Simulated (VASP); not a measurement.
# YAlCu with PBEsol + D3(BJ): from relaxation to properties, part 4 of 5

Aim: relax YAlCu with PBEsol + D3(BJ), compute its properties on that cell and hold them against experiment. The start is a computed cell from the Materials Project.

VASP 6.6.1; PBEsol with D3(BJ); plane waves and PAW (Y_sv, Al, Cu).

Still holding for the runs below: This run has no spin polarisation. Its electron count is odd, so without a moment it is a metal by construction.

So far. Step 5 (Bands along the symmetry lines (PBEsol + D3(BJ))): Of the bands kept, 5 cross the Fermi level on this path. Step 6 (Density of states (PBEsol + D3(BJ))): The finer mesh and the other smearing move the Fermi level by -0.02 eV from the 5×5×7 run, a small shift, which tests the Fermi level alone. Of the states within 0.3 eV of the Fermi level, the largest shares in the PAW spheres are Y d 26 %, Y p 10 % and Cu p 10 %. The relaxed cell has a = 7.018, c = 3.750 Å (conventional setting).

## (7) Electric field gradients (PBEsol + D3(BJ))

Field gradients probe how far the charge around each nucleus departs from cubic symmetry; LASPH keeps the non-spherical terms inside the spheres.

File INCAR:

```
SYSTEM = YAlCu
PREC = Accurate
ENCUT = 400
EDIFF = 1E-07
NELM = 100
ISMEAR = 1
SIGMA = 0.2
LREAL = .FALSE.
ALGO = Normal
GGA = PS
IVDW = 12
NBANDS = 46
LASPH = .TRUE.
LORBIT = 11
LWAVE = .FALSE.
LCHARG = .FALSE.
KPAR = 8
LEFG = .TRUE.
```

File POSCAR:

```
YAlCu
1.0
    7.0181532459      0.0000000000      0.0000000000
   -3.5090766229      6.0778989986      0.0000000000
    0.0000000000      0.0000000000      3.7499843392
Y Al Cu
3 3 3
Direct
    0.0000000000      0.4158252944      0.5000000000
    0.5841747056      0.5841747056      0.5000000000
    0.4158252944      0.0000000000      0.5000000000
    0.0000000000      0.7604793943      0.0000000000
    0.2395206057      0.2395206057      0.0000000000
    0.7604793943      0.0000000000      0.0000000000
    0.3333333300      0.6666666700      0.0000000000
    0.6666666700      0.3333333300      0.0000000000
    0.0000000000      0.0000000000      0.5000000000
```

File KPOINTS:

```
Automatic mesh
0
Gamma
5 5 7
0 0 0
```

Potentials, in the order of the species: Y_sv, Al and Cu (PBE family, release 64).

On the command line:

```console
$ mpirun -np 8 vasp_std
```

What it wrote:

```text
[... set-up lines as in an earlier step ...]
 entering main loop
       N       E                     dE             d eps       ncg     rms          rms(c)
[... 16 cycles as in an earlier step ...]
DAV:  17    -0.497939754779E+02    0.59359E-05   -0.88585E-06  3016   0.485E-02    0.322E-02
DAV:  18    -0.497939728058E+02    0.26721E-05   -0.13751E-05  2874   0.461E-02    0.385E-03
DAV:  19    -0.497939730120E+02   -0.20619E-06   -0.22102E-06  3040   0.212E-02    0.364E-03
DAV:  20    -0.497939730962E+02   -0.84195E-07   -0.53146E-08  1184   0.419E-03
ion   1
     0.0000000    -0.6696577    -0.0000000    -0.0909456     0.0000000    -0.3866270
     0.0000519    -0.6696576    -0.0000000    -0.0909456     0.0000000    -0.3866270
     0.0000714    -0.6696576    -0.0000000    -0.0909456     0.0000000    -0.3866270
     0.0000984    -0.6696576    -0.0000000    -0.0909456     0.0000000    -0.3866270
     0.0001355    -0.6696575    -0.0000000    -0.0909456     0.0000000    -0.3866270

     0.0000000    10.6837185    -0.0000000     4.1324781     0.0000000     6.1682477
     0.0000519    10.6833436    -0.0000000     4.1319565     0.0000000     6.1680313
     0.0000714    10.6831681    -0.0000000     4.1316678     0.0000000     6.1679299
     0.0000984    10.6829043    -0.0000000     4.1312017     0.0000000     6.1677776
     0.0001355    10.6825129    -0.0000000     4.1304528     0.0000000     6.1675517

ion   2
     0.0000000     0.6696577     0.0000000    -0.0909456    -0.0000000    -0.3866270
     0.0000519     0.6696576     0.0000000    -0.0909456    -0.0000000    -0.3866270
     0.0000714     0.6696576     0.0000000    -0.0909456    -0.0000000    -0.3866270
     0.0000984     0.6696576     0.0000000    -0.0909456    -0.0000000    -0.3866270
     0.0001355     0.6696575     0.0000000    -0.0909456    -0.0000000    -0.3866270

     0.0000000   -10.6837183     0.0000000     4.1324781    -0.0000000     6.1682477
     0.0000519   -10.6833435     0.0000000     4.1319565    -0.0000000     6.1680313
     0.0000714   -10.6831679     0.0000000     4.1316678    -0.0000000     6.1679299
     0.0000984   -10.6829042     0.0000000     4.1312017    -0.0000000     6.1677776
     0.0001355   -10.6825128     0.0000000     4.1304528    -0.0000000     6.1675517

ion   3
     0.0000000     0.0000000     0.0000000    -0.0909456    -0.0000000     0.7732541
     0.0000519     0.0000000     0.0000000    -0.0909456    -0.0000000     0.7732540
     0.0000714     0.0000000     0.0000000    -0.0909456    -0.0000000     0.7732540
     0.0000984     0.0000000     0.0000000    -0.0909456    -0.0000000     0.7732540
     0.0001355     0.0000000     0.0000000    -0.0909456    -0.0000000     0.7732539

     0.0000000     0.0000001     0.0000000     4.1324781    -0.0000000   -12.3364954
     0.0000519     0.0000001     0.0000000     4.1319565    -0.0000000   -12.3360625
     0.0000714     0.0000001     0.0000000     4.1316678    -0.0000000   -12.3358599
     0.0000984     0.0000001     0.0000000     4.1312017    -0.0000000   -12.3355553
     0.0001355     0.0000001     0.0000000     4.1304528    -0.0000000   -12.3351034

ion   4
     0.0000000     0.1875388    -0.0000000    -0.2974180     0.0000000     0.1082756
     0.0000349     0.1875388    -0.0000000    -0.2974180     0.0000000     0.1082756
     0.0000480     0.1875388    -0.0000000    -0.2974180     0.0000000     0.1082756
     0.0000661     0.1875388    -0.0000000    -0.2974180     0.0000000     0.1082756
     0.0000910     0.1875388    -0.0000000    -0.2974180     0.0000000     0.1082756

     0.0000000     4.1516400    -0.0000000    -4.8547597     0.0000000     2.3969505
     0.0000349     4.1516343    -0.0000000    -4.8547531     0.0000000     2.3969472
     0.0000480     4.1516307    -0.0000000    -4.8547490     0.0000000     2.3969451
     0.0000661     4.1516246    -0.0000000    -4.8547421     0.0000000     2.3969416
     0.0000910     4.1516146    -0.0000000    -4.8547307     0.0000000     2.3969358

ion   5
     0.0000000    -0.1875388     0.0000000    -0.2974180    -0.0000000     0.1082756
     0.0000349    -0.1875388     0.0000000    -0.2974180    -0.0000000     0.1082756
     0.0000480    -0.1875388     0.0000000    -0.2974180    -0.0000000     0.1082756
     0.0000661    -0.1875388     0.0000000    -0.2974180    -0.0000000     0.1082756
     0.0000910    -0.1875388     0.0000000    -0.2974180    -0.0000000     0.1082756

     0.0000000    -4.1516400     0.0000000    -4.8547597    -0.0000000     2.3969505
     0.0000349    -4.1516343     0.0000000    -4.8547531    -0.0000000     2.3969472
     0.0000480    -4.1516307     0.0000000    -4.8547490    -0.0000000     2.3969451
     0.0000661    -4.1516246     0.0000000    -4.8547421    -0.0000000     2.3969416
     0.0000910    -4.1516146     0.0000000    -4.8547307    -0.0000000     2.3969358

ion   6
     0.0000000     0.0000000    -0.0000000    -0.2974180    -0.0000000    -0.2165512
     0.0000349     0.0000000    -0.0000000    -0.2974180    -0.0000000    -0.2165512
     0.0000480     0.0000000    -0.0000000    -0.2974180    -0.0000000    -0.2165512
     0.0000661     0.0000000    -0.0000000    -0.2974180    -0.0000000    -0.2165512
     0.0000910     0.0000000    -0.0000000    -0.2974180    -0.0000000    -0.2165512

     0.0000000     0.0000000    -0.0000000    -4.8547597    -0.0000000    -4.7939010
     0.0000349     0.0000000    -0.0000000    -4.8547531    -0.0000000    -4.7938943
     0.0000480     0.0000000    -0.0000000    -4.8547490    -0.0000000    -4.7938902
     0.0000661     0.0000000    -0.0000000    -4.8547421    -0.0000000    -4.7938832
     0.0000910     0.0000000    -0.0000000    -4.8547307    -0.0000000    -4.7938716

ion   7
     0.0000000     0.0000000    -0.0000000     0.4981280     0.0000000     0.0000000
     0.0000464     0.0000000    -0.0000000     0.4981280     0.0000000     0.0000000
     0.0000639     0.0000000    -0.0000000     0.4981280     0.0000000     0.0000000
     0.0000880     0.0000000    -0.0000000     0.4981280     0.0000000     0.0000000
     0.0001211     0.0000000    -0.0000000     0.4981280     0.0000000     0.0000000

     0.0000000     0.0000000     0.0000000   -41.5275357     0.0000000     0.0000000
     0.0000464     0.0000000     0.0000000   -41.5264431     0.0000000     0.0000000
     0.0000639     0.0000000     0.0000000   -41.5258006     0.0000000     0.0000000
     0.0000880     0.0000000     0.0000000   -41.5247413     0.0000000     0.0000000
     0.0001211     0.0000000     0.0000000   -41.5230038     0.0000000     0.0000000

ion   8
     0.0000000     0.0000000    -0.0000000     0.4981280     0.0000000     0.0000000
     0.0000464     0.0000000    -0.0000000     0.4981280     0.0000000     0.0000000
     0.0000639     0.0000000    -0.0000000     0.4981280     0.0000000     0.0000000
     0.0000880     0.0000000    -0.0000000     0.4981280     0.0000000     0.0000000
     0.0001211     0.0000000    -0.0000000     0.4981280     0.0000000     0.0000000

     0.0000000     0.0000000     0.0000000   -41.5275357     0.0000000     0.0000000
     0.0000464     0.0000000     0.0000000   -41.5264431     0.0000000     0.0000000
     0.0000639     0.0000000     0.0000000   -41.5258006     0.0000000     0.0000000
     0.0000880     0.0000000     0.0000000   -41.5247413     0.0000000     0.0000000
     0.0001211     0.0000000     0.0000000   -41.5230038     0.0000000     0.0000000

ion   9
     0.0000000     0.0000000     0.0000000    -1.4251896    -0.0000000     0.0000000
     0.0000464     0.0000000     0.0000000    -1.4251895    -0.0000000     0.0000000
     0.0000639     0.0000000     0.0000000    -1.4251895    -0.0000000     0.0000000
     0.0000880     0.0000000     0.0000000    -1.4251895    -0.0000000     0.0000000
     0.0001211     0.0000000     0.0000000    -1.4251894    -0.0000000     0.0000000

     0.0000000     0.0000000     0.0000000    -5.9221176    -0.0000000     0.0000000
     0.0000464     0.0000000     0.0000000    -5.9222823    -0.0000000     0.0000000
     0.0000639     0.0000000     0.0000000    -5.9223777    -0.0000000     0.0000000
     0.0000880     0.0000000     0.0000000    -5.9225341    -0.0000000     0.0000000
     0.0001211     0.0000000     0.0000000    -5.9227892    -0.0000000     0.0000000

   1 F= -.53707205E+02 E0= -.53715163E+02  d E =0.238762E-01
```

Wall time 17 s (8 MPI ranks of Intel Xeon 6975P-C (Granite Rapids), shared host); peak memory 2.5 GiB.

OUTCAR, selected parts (step 7):

```text
   NELECT =      75.0000    total number of electrons

 E-fermi :   5.9954

 k-point     1 :       0.0000    0.0000    0.0000
  band No.  band energies     occupation
    ...
     30       3.0284      2.00000
     31       3.0850      2.00000
     32       3.0850      2.00000
     33       3.1798      2.00000
     34       3.1798      2.00000
     35       6.4175     -0.01101
     36       6.5769     -0.00031
     37       6.5769     -0.00031
     38       6.8320     -0.00000
     39       6.9523     -0.00000
    ...

 Edisp (eV)   -3.91323

  Total       0.06040     0.06040     0.02461     0.00000    -0.00000     0.00000
  in kB       0.60496     0.60496     0.24649     0.00000    -0.00000     0.00000
  external pressure =        0.49 kB  Pullay stress =        0.00 kB

 POSITION                                       TOTAL-FORCE (eV/Angst)
 -----------------------------------------------------------------------------------
     -1.45916      2.52734      1.87499         0.000791     -0.001370     -0.000000
      2.04991      3.55055      1.87499         0.000791      0.001370      0.000000
      2.91833      0.00000      1.87499        -0.001582      0.000000      0.000000
     -2.66858      4.62212      0.00000        -0.000176      0.000305      0.000000
      0.84050      1.45578      0.00000        -0.000176     -0.000305     -0.000000
      5.33716      0.00000      0.00000         0.000352      0.000000      0.000000
     -0.00000      4.05193      0.00000         0.000000      0.000000      0.000000
      3.50908      2.02597      0.00000         0.000000      0.000000      0.000000
      0.00000      0.00000      1.87499         0.000000      0.000000      0.000000
 -----------------------------------------------------------------------------------
    total drift:                               -0.000001     -0.000002     -0.000001

  FREE ENERGIE OF THE ION-ELECTRON SYSTEM (eV)
  ---------------------------------------------------
  free  energy   TOTEN  =       -53.7072047226 eV

  energy  without entropy=      -53.7310809099  energy(sigma->0) =      -53.71516345

 Electric field gradients after diagonalization (V/A^2)
 (convention: |V_zz| > |V_xx| > |V_yy|)
----------------------------------------------------------------------
 ion       V_xx      V_yy      V_zz     asymmetry (V_yy - V_xx)/ V_zz
----------------------------------------------------------------------
   1     -10.668    -5.137    15.805       0.350
   2     -10.669    -5.134    15.803       0.350
   3     -10.668    -5.137    15.805       0.350
   4       6.174     2.055    -8.229       0.501
   5       6.174     2.056    -8.230       0.500
   6       6.174     2.055    -8.229       0.501
   7     -26.283   -26.270    52.553       0.000
   8     -26.283   -26.270    52.553       0.000
   9      -4.330    -4.316     8.647       0.002
----------------------------------------------------------------------

[... 8 parts as in an earlier step ...]

[... 9 further parts left out ...]
```

This step gave:

```yaml
scf_cycles: 20
bands: 46
irreducible_k_points: 20
free_energy_toten: -53.7072 eV
fermi_energy: 5.995 eV
pressure: 0.04855 GPa
```

Electric field gradients, by row:

```csv
atom,Vxx (V/Å²),Vyy (V/Å²),Vzz (V/Å²),asymmetry
Y1,-10.67,-5.137,15.8,0.35
Y2,-10.67,-5.134,15.8,0.35
Y3,-10.67,-5.137,15.8,0.35
Al4,6.174,2.055,-8.229,0.501
Al5,6.174,2.056,-8.23,0.5
Al6,6.174,2.055,-8.229,0.501
Cu7,-26.28,-26.27,52.55,0
Cu8,-26.28,-26.27,52.55,0
Cu9,-4.33,-4.316,8.647,0.002
```

The largest gradient, 52.55 V/Å², sits on Cu7 and like sites; times the quadrupole moment of a nucleus that has one, it gives the coupling that NMR and NQR see.

[end of part 4 of 5]

[Lines on the potential files, build, host, timing and source positions are cut from VASP's logs without a mark.]

[Logs are printed without paths, hosts, clocks, repeated set-up lines and the standing remarks that a program may print on its own settings, such as how far it seeks lower states.]

[Hosts, paths, dates, database ids (printed as entryN), source tags and the programs' standing remarks are cut or masked in the printed files.]

[A measured line is paired with the nearest computed mode of its activity, which favours agreement.]

[In band tables of VASP the shares of atoms and orbitals are scaled to a sum of 1 inside the atoms' spheres.]
